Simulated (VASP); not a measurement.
# La2NiO4 (I4/mmm) in VASP: single point with r2SCAN+U

Aim: the single point of La2NiO4 with r2SCAN+U.

Program: VASP 6.6.1. These are calculated values, not measurements. Logs are shortened: lines on timing, memory, paths and dates and some standing lists are left out, and cuts for length are marked.

**1. The structure**

The structure is tetragonal, space group I4/mmm (No. 139). Conventional cell: a = 3.894 Å, b = 3.894 Å, c = 12.727 Å, α = 90.00°, β = 90.00°, γ = 90.00°. Around La (site symmetry 4mm) lie 5 O at 2.35 to 2.63 Å. Around Ni (site symmetry 4/mmm) lie 4 O at 1.95 Å. O (site symmetry mmm) is surrounded by 2 Ni at 1.95 Å. O (site symmetry 4mm) is surrounded by 1 Ni at 2.25 Å and 1 La at 2.35 Å.

**2. Single point, r2SCAN+U**

Input file POSCAR:

```
La2NiO4
1.0
   -1.9469097800      1.9469097800      6.3635619200
    1.9469097800     -1.9469097800      6.3635619200
    1.9469097800      1.9469097800     -6.3635619200
La Ni O
2 1 4
Direct
    0.3614000000      0.3614000000      0.0000000000
    0.6386000000      0.6386000000      0.0000000000
    0.0000000000      0.0000000000      0.0000000000
    0.5000000000      0.0000000000      0.5000000000
    0.0000000000      0.5000000000      0.5000000000
    0.1770000000      0.1770000000      0.0000000000
    0.8230000000      0.8230000000      0.0000000000
```

Input file INCAR.step1:

```
  ALGO = Normal
  EDIFF = 1E-4
  ENCUT = 520
  GGA = PE
  ISMEAR = -1
  LASPH = T
  LCHARG = F
  LDAU = T
  LDAUJ = 0 0 0
  LDAUL = -1 2 -1
  LDAUTYPE = 2
  LDAUU = 0 6.38 0
  LMAXMIX = 6
  LREAL = F
  LWAVE = T
  NBANDS = 37
  NELM = 150
  PREC = Accurate
  SIGMA = 0.0152
```

Input file INCAR.step2:

```
  ALGO = Normal
  EDIFF = 1E-6
  ENCUT = 520
  ISIF = 2
  ISMEAR = -1
  ISTART = 1
  LASPH = T
  LCHARG = F
  LDAU = T
  LDAUJ = 0 0 0
  LDAUL = -1 2 -1
  LDAUPRINT = 1
  LDAUTYPE = 2
  LDAUU = 0 6.38 0
  LMAXMIX = 6
  LMIXTAU = T
  LREAL = F
  LWAVE = F
  METAGGA = R2SCAN
  NBANDS = 37
  NELM = 150
  PREC = Accurate
  SIGMA = 0.0152
```

Input file KPOINTS:

```
k-points
0
Gamma
  6 6 6
```

Potentials or basis: VASP PAW PBE potentials, release 64 (La, Ni, O).

On the command line:

```console
cat potpaw_PBE.64/La/POTCAR potpaw_PBE.64/Ni/POTCAR potpaw_PBE.64/O/POTCAR > POTCAR
cp INCAR.step1 INCAR
mpirun -np 1 vasp_std > vasp.out
cp INCAR.step2 INCAR
mpirun -np 1 vasp_std > vasp.out
```

OUTCAR:

```text
EDIFF = 1E-6
   ENCUT = 520
   ISIF = 2
   ISMEAR = -1
   ISTART = 1
   LASPH = T
   LREAL = F
   METAGGA = R2SCAN
   NELM = 150
   PREC = Accurate

 ion  position               nearest neighbor table
   1  0.361  0.361  0.000-   6 2.35   4 2.63   5 2.63   4 2.63   5 2.63   7 2.80   7 2.80   7 2.80
                             7 2.80   3 3.27   3 3.27   3 3.27   3 3.27   2 3.53
   2  0.639  0.639  0.000-   7 2.35   5 2.63   4 2.63   4 2.63   5 2.63   6 2.80   6 2.80   6 2.80
                             6 2.80   3 3.27   3 3.27   3 3.27   3 3.27   1 3.53
   3  0.000  0.000  0.000-   4 1.95   5 1.95   5 1.95   4 1.95   6 2.25   7 2.25   2 3.27   1 3.27
                             2 3.27   1 3.27   2 3.27   1 3.27   2 3.27   1 3.27
   4  0.500  0.000  0.500-   3 1.95   3 1.95   2 2.63   2 2.63   1 2.63   1 2.63
   5  0.000  0.500  0.500-   3 1.95   3 1.95   2 2.63   2 2.63   1 2.63   1 2.63
   6  0.177  0.177  0.000-   3 2.25   1 2.35   2 2.80   2 2.80   2 2.80   2 2.80
   7  0.823  0.823  0.000-   3 2.25   2 2.35   1 2.80   1 2.80   1 2.80   1 2.80

  LATTYP: Found a body centered tetragonal cell.
 ALAT       =     3.8938195600
 C/A-ratio  =     3.2685448424

  Lattice vectors:

 A1 = (  -1.9469097800,   1.9469097800,   6.3635619200)
 A2 = (   1.9469097800,  -1.9469097800,   6.3635619200)
 A3 = (   1.9469097800,   1.9469097800,  -6.3635619200)

Analysis of symmetry for initial positions (statically):
=====================================================================
 Subroutine PRICEL returns:
 Original cell was already a primitive cell.

 Routine SETGRP: Setting up the symmetry group for a
 body centered tetragonal supercell.

 Subroutine GETGRP returns: Found 16 space group operations
 (whereof 16 operations were pure point group operations)
 out of a pool of 16 trial point group operations.

The static configuration has the point symmetry D_4h.

Analysis of symmetry for dynamics (positions and initial velocities):
=====================================================================
 Subroutine PRICEL returns:
 Original cell was already a primitive cell.

 Routine SETGRP: Setting up the symmetry group for a
 body centered tetragonal supercell.

 Subroutine GETGRP returns: Found 16 space group operations
 (whereof 16 operations were pure point group operations)
 out of a pool of 16 trial point group operations.

The dynamic configuration has the point symmetry D_4h.

 Subroutine INISYM returns: Found 16 space group operations
 (whereof 16 operations are pure point group operations),
 and found     1 'primitive' translations

----------------------------------------------------------------------------------------

                                     Primitive cell

  volume of cell :      96.4832

  direct lattice vectors                    reciprocal lattice vectors
    -1.946909780  1.946909780  6.363561920     0.000000000  0.256817242  0.078572348
     1.946909780 -1.946909780  6.363561920     0.256817242  0.000000000  0.078572348
     1.946909780  1.946909780 -6.363561920     0.256817242  0.256817242  0.000000000

  length of vectors
     6.933674040  6.933674040  6.933674040     0.268567886  0.268567886  0.363194427

  position of ions in fractional coordinates (direct lattice)
     0.361400000  0.361400000  0.000000000
     0.638600000  0.638600000  0.000000000
     0.000000000  0.000000000  0.000000000
     0.500000000  0.000000000  0.500000000
     0.000000000  0.500000000  0.500000000
     0.177000000  0.177000000  0.000000000
     0.823000000  0.823000000  0.000000000

  ion indices of the primitive-cell ions
   primitive index   ion index
                 1           1
                 2           2
                 3           3
                 4           4
                 5           5
                 6           6
                 7           7

----------------------------------------------------------------------------------------

 KPOINTS: k-points

Automatic generation of k-mesh.
 Grid dimensions read from file:
 generate k-points for:    6    6    6

 Generating k-lattice:

  Cartesian coordinates                     Fractional coordinates (reciprocal lattice)
     0.000000000  0.042802874  0.013095391     0.166666667 -0.000000000  0.000000000
     0.042802874  0.000000000  0.013095391    -0.000000000  0.166666667  0.000000000
     0.042802874  0.042802874  0.000000000     0.000000000  0.000000000  0.166666667

  Length of vectors
     0.044761314  0.044761314  0.060532404

  Shift w.r.t. Gamma in fractional coordinates (k-lattice)
     0.000000000  0.000000000  0.000000000

 Subroutine IBZKPT returns following result:
 ===========================================

 Found     30 irreducible k-points:

 Following reciprocal coordinates:
            Coordinates               Weight
  0.000000  0.000000  0.000000      1.000000
  0.166667 -0.000000  0.000000      8.000000
  0.333333 -0.000000  0.000000      8.000000
  0.500000 -0.000000  0.000000      4.000000
  0.166667  0.166667  0.000000      8.000000
  0.333333  0.166667  0.000000     16.000000
[... 16 lines left out ...]
 -0.333333 -0.333333  0.166667      8.000000
 -0.166667 -0.333333  0.166667      8.000000
 [... further k-points ...]
   k-points           NKPTS =     30   k-points in BZ     NKDIM =     30   number of bands    NBANDS=     37
   number of dos      NEDOS =    301   number of ions     NIONS =      7
   total plane-waves  NPLWV = 157464
   dimension x,y,z NGX =    54 NGY =   54 NGZ =   54
   dimension x,y,z NGXF=   108 NGYF=  108 NGZF=  108
   ions per type =               2   1   4
   NGX,Y,Z   is equivalent  to a cutoff of  12.95, 12.95, 12.95 a.u.
   NGXF,Y,Z  is equivalent  to a cutoff of  25.89, 25.89, 25.89 a.u.
 SYSTEM =  unknown system
   PREC   = accura    normal or accurate (medium, high low for compatibility)
   ISTART =      1    job   : 0-new  1-cont  2-samecut
   ICHARG =      0    charge: 1-file 2-atom 10-const
   ISPIN  =      1    spin polarized calculation?
   LNONCOLLINEAR =      F non collinear calculations
   LSORBIT =      F    spin-orbit coupling
   LASPH  =      T    aspherical Exc in radial PAW
   ENCUT  =  520.0 eV  38.22 Ry    6.18 a.u.  12.89 12.89 12.89*2*pi/ulx,y,z
   NELM   =    150;   NELMIN=  2; NELMDL=  0     # of ELM steps
   EDIFF  = 0.1E-05   stopping-criterion for ELM
   LREAL  =      F    real-space projection
   EDIFFG = 0.1E-04   stopping-criterion for IOM
   NSW    =      0    number of steps for IOM
   IBRION =     -1    ionic relax: 0-MD 1-quasi-New 2-CG
   NFREE  =      0    steps in history (QN), initial steepest desc. (CG)
   ISIF   =      2    stress and relaxation
   ISYM   =      2    0-nonsym 1-usesym 2-fastsym
   POTIM  = 0.5000    time-step for ionic-motion
   TEBEG  =    0.0;   TEEND  =   0.0 temperature during run
   PSTRESS=    0.0 pullay stress
   NELECT =      56.0000    total number of electrons
   NUPDOWN=      -1.0000    fix difference up-down
   EMIN   =  10.00;   EMAX   =-10.00  energy-range for DOS
   EFERMI =   0.00;   METHOD = LEGACY
   ISMEAR =    -1;   SIGMA  =   0.02  broadening in eV -4-tet -1-fermi 0-gaus
   EFERMI_NEDOS =   21; number of points for ismear=-14 and -15
   IALGO  =     38    algorithm
   IMIX   =      4    mixing-type and parameters
     AMIX     =   0.40;   BMIX     =  1.00
     AMIX_MAG =   1.60;   BMIX_MAG =  1.00
  volume/ion in A,a.u.               =      13.78        93.01
  Fermi-wavevector in a.u.,A,eV,Ry     =   1.365590  2.580590 25.372620  1.864835
  Thomas-Fermi vector in A             =   2.491805
   LORBIT       =      0    0 simple, 1 ext, 2 COOP (PROOUT), +10 PAW based schemes
 LDA+U is selected, type is set to LDAUTYPE =  2
   angular momentum for each species LDAUL =    -1    2   -1
   U (eV)           for each species LDAUU =   0.0  6.4  0.0
   J (eV)           for each species LDAUJ =   0.0  0.0  0.0
   METAGGA = R2SCAN    functional components
   LHFCALC =     F    Hartree Fock is set to
   AEXX    =    0.0000 exact exchange contribution
   IVDW    =     0    specifies the selected vdW correction
   LEPSILON=     F    determine dielectric tensor
   LRPA    =     F    only Hartree local field effects (RPA)
 non-spin polarized calculation
  energy-cutoff  :      520.00
  volume of cell :       96.48
 maximum number of plane-waves:      2622
 NGX is ok and might be reduce to    54
   NGX = 25   NGY = 25   NGZ = 25

atom =   3  type =  2  l = 2

 onsite density matrix

spin component  1

  0.9927  0.0000  0.0000  0.0000  0.0000
  0.0000  0.9788 -0.0000  0.0000 -0.0000
  0.0000 -0.0000  1.0127 -0.0000  0.0000
  0.0000  0.0000 -0.0000  0.9788  0.0000
  0.0000 -0.0000  0.0000  0.0000  0.2800

spin component  2

  0.9927  0.0000  0.0000  0.0000  0.0000
  0.0000  0.9788 -0.0000  0.0000 -0.0000
  0.0000 -0.0000  1.0127 -0.0000  0.0000
  0.0000  0.0000 -0.0000  0.9788  0.0000
  0.0000 -0.0000  0.0000  0.0000  0.2800

 occupancies and eigenvectors

  o =  0.2800  v =  0.0000 -0.0000  0.0000  0.0000  1.0000  0.0000  0.0000  0.0000  0.0000  0.0000      0.0000  0.0000  0.0000  0.0000  0.0000  0.0000  0.0000  0.0000  0.0000  0.0000
  o =  0.2800  v =  0.0000  0.0000  0.0000  0.0000  0.0000  0.0000 -0.0000  0.0000  0.0000  1.0000      0.0000  0.0000  0.0000  0.0000  0.0000  0.0000  0.0000  0.0000  0.0000  0.0000
  o =  0.9788  v =  0.0000 -0.9290 -0.0000  0.3702 -0.0000  0.0000  0.0000  0.0000  0.0000  0.0000      0.0000  0.0000  0.0000  0.0000  0.0000  0.0000  0.0000  0.0000  0.0000  0.0000
  o =  0.9788  v =  0.0000  0.0000  0.0000  0.0000  0.0000  0.0000 -0.9290 -0.0000  0.3702 -0.0000      0.0000  0.0000  0.0000  0.0000  0.0000  0.0000  0.0000  0.0000  0.0000  0.0000
  o =  0.9788  v =  0.0000  0.0000  0.0000  0.0000  0.0000  0.0000 -0.3702 -0.0000 -0.9290 -0.0000      0.0000  0.0000  0.0000  0.0000  0.0000  0.0000  0.0000  0.0000  0.0000  0.0000
  o =  0.9788  v =  0.0000 -0.3702 -0.0000 -0.9290 -0.0000  0.0000  0.0000  0.0000  0.0000  0.0000      0.0000  0.0000  0.0000  0.0000  0.0000  0.0000  0.0000  0.0000  0.0000  0.0000
  o =  0.9927  v =  1.0000  0.0000  0.0000  0.0000  0.0000  0.0000  0.0000  0.0000  0.0000  0.0000      0.0000  0.0000  0.0000  0.0000  0.0000  0.0000  0.0000  0.0000  0.0000  0.0000
  o =  0.9927  v =  0.0000  0.0000  0.0000  0.0000  0.0000  1.0000  0.0000  0.0000  0.0000  0.0000      0.0000  0.0000  0.0000  0.0000  0.0000  0.0000  0.0000  0.0000  0.0000  0.0000
  o =  1.0127  v =  0.0000 -0.0000  1.0000  0.0000 -0.0000  0.0000  0.0000  0.0000  0.0000  0.0000      0.0000  0.0000  0.0000  0.0000  0.0000  0.0000  0.0000  0.0000  0.0000  0.0000
  o =  1.0127  v =  0.0000  0.0000  0.0000  0.0000  0.0000  0.0000 -0.0000  1.0000  0.0000 -0.0000      0.0000  0.0000  0.0000  0.0000  0.0000  0.0000  0.0000  0.0000  0.0000  0.0000

 number of electron      56.0000000 magnetization

 Free energy of the ion-electron system (eV)
  ---------------------------------------------------
  ext. energy  EPLUGINS =         0.00000000
  ---------------------------------------------------
  free energy    TOTEN  =      -112.80169886 eV

  energy without entropy =     -112.80169886  energy(sigma->0) =     -112.80169886

 E-fermi :   7.9617     XC(G=0): -11.8029

 val. band max:        7.6434550993   @ k =   0.5000   0.5000   0.0000
 cond. band min:       8.7070974177   @ k =   0.5000   0.5000   0.5000
 fundamental gap:      1.0636423184
 Fermi energy:         7.9616710675

 k-point     1 :       0.0000    0.0000    0.0000
  band No.  band energies     occupation
      1     -24.9998      2.00000
      2     -24.8068      2.00000
      3     -12.4905      2.00000
      4     -10.7924      2.00000
      5     -10.7882      2.00000
      6     -10.4721      2.00000
[... 29 lines left out ...]
     36      11.5851      0.00000
     37      11.7464      0.00000

 k-point     2 :       0.1667   -0.0000    0.0000
  band No.  band energies     occupation
      1     -24.9748      2.00000
      2     -24.8039      2.00000
      3     -12.3798      2.00000
      4     -11.0862      2.00000
      5     -10.7640      2.00000
      6     -10.5939      2.00000
[... 872 lines left out ...]
 k-point    24 :      -0.1667   -0.3333    0.1667
  band No.  band energies     occupation
      1     -24.9525      2.00000
      2     -24.8274      2.00000
      3     -12.3987      2.00000
      4     -11.0646      2.00000
      5     -10.8160      2.00000
      6     -10.4617      2.00000
[... 29 lines left out ...]
     36      11.6312      0.00000
     37      11.7287      0.00000

 [... further k-points ...]
[... 5 lines left out ...]
  --------------------------------------------------------------------------------------
  -------------------------------------------------------------------------------------
  Total       -7.0056412     -7.0056412      1.1892169      0.0000000     -0.0000000      0.0000000
  in kB     -116.3339708   -116.3339708     19.7478459      0.0000000     -0.0000000      0.0000000
  external PRESSURE =     -70.9733652 kB  Pullay stress =       0.0000000 kB

 VOLUME and BASIS-vectors are now :
 -----------------------------------------------------------------------------
  energy-cutoff  :      520.00
  volume of cell :       96.48
      direct lattice vectors                 reciprocal lattice vectors
    -1.946909780  1.946909780  6.363561920     0.000000000  0.256817242  0.078572348
     1.946909780 -1.946909780  6.363561920     0.256817242  0.000000000  0.078572348
     1.946909780  1.946909780 -6.363561920     0.256817242  0.256817242  0.000000000

 POSITION                                       TOTAL-FORCE (eV/Angst)
 -----------------------------------------------------------------------------------
      0.00000      0.00000      4.59958         0.000000      0.000000      0.081697
      0.00000      0.00000      8.12754         0.000000      0.000000     -0.081697
      0.00000      0.00000      0.00000         0.000000      0.000000     -0.000000
      0.00000      1.94691      0.00000         0.000000      0.000000     -0.000000
      1.94691      0.00000      0.00000         0.000000      0.000000     -0.000000
      0.00000      0.00000      2.25270        -0.000000     -0.000000      1.090268
      0.00000      0.00000     10.47442        -0.000000     -0.000000     -1.090268
 -----------------------------------------------------------------------------------
    total drift:                                0.000000     -0.000000     -0.000000

  FREE ENERGIE OF THE ION-ELECTRON SYSTEM (eV)
  ---------------------------------------------------
  free  energy   TOTEN  =      -112.8016988614 eV

  energy  without entropy=     -112.8016988614  energy(sigma->0) =     -112.80169886
```

Run time: 26 min. Hardware: 1 thread of Intel Xeon Platinum 8488C (Sapphire Rapids), shared host; peak memory 0.49 GiB.

What came out:

* Free energy: -112.8017 eV
* Pressure: -7.1 GPa
* Largest force: 1.090 eV/Å
* Band gap on the k mesh: 1.06 eV, indirect (least direct gap 1.93 eV)

Forces on the atoms (eV/Å):
```
La   0.000  0.000  0.082
La   0.000  0.000 -0.082
Ni   0.000  0.000  0.000
O    0.000  0.000  0.000
O    0.000  0.000  0.000
O    0.000  0.000  1.090
O    0.000  0.000 -1.090
```

Stress tensor (GPa, compression positive):
```
-11.63   0.00   0.00
  0.00 -11.63   0.00
  0.00   0.00   1.97
```

Eigenvalues of the final occupation matrices:
```
    site  spin  trace               eigenvalues
site 3 d     1   4.24  0.28 0.98 0.98 0.99 1.01
site 3 d     2   4.24  0.28 0.98 0.98 0.99 1.01
```

Caveat: the PAW data sets were made with another functional, which shifts forces and pressure a little; spin-orbit coupling is left out, which moves the levels of the heavy elements. Spin polarisation is off, so any magnetic state and its effect on volume and gap are missing.
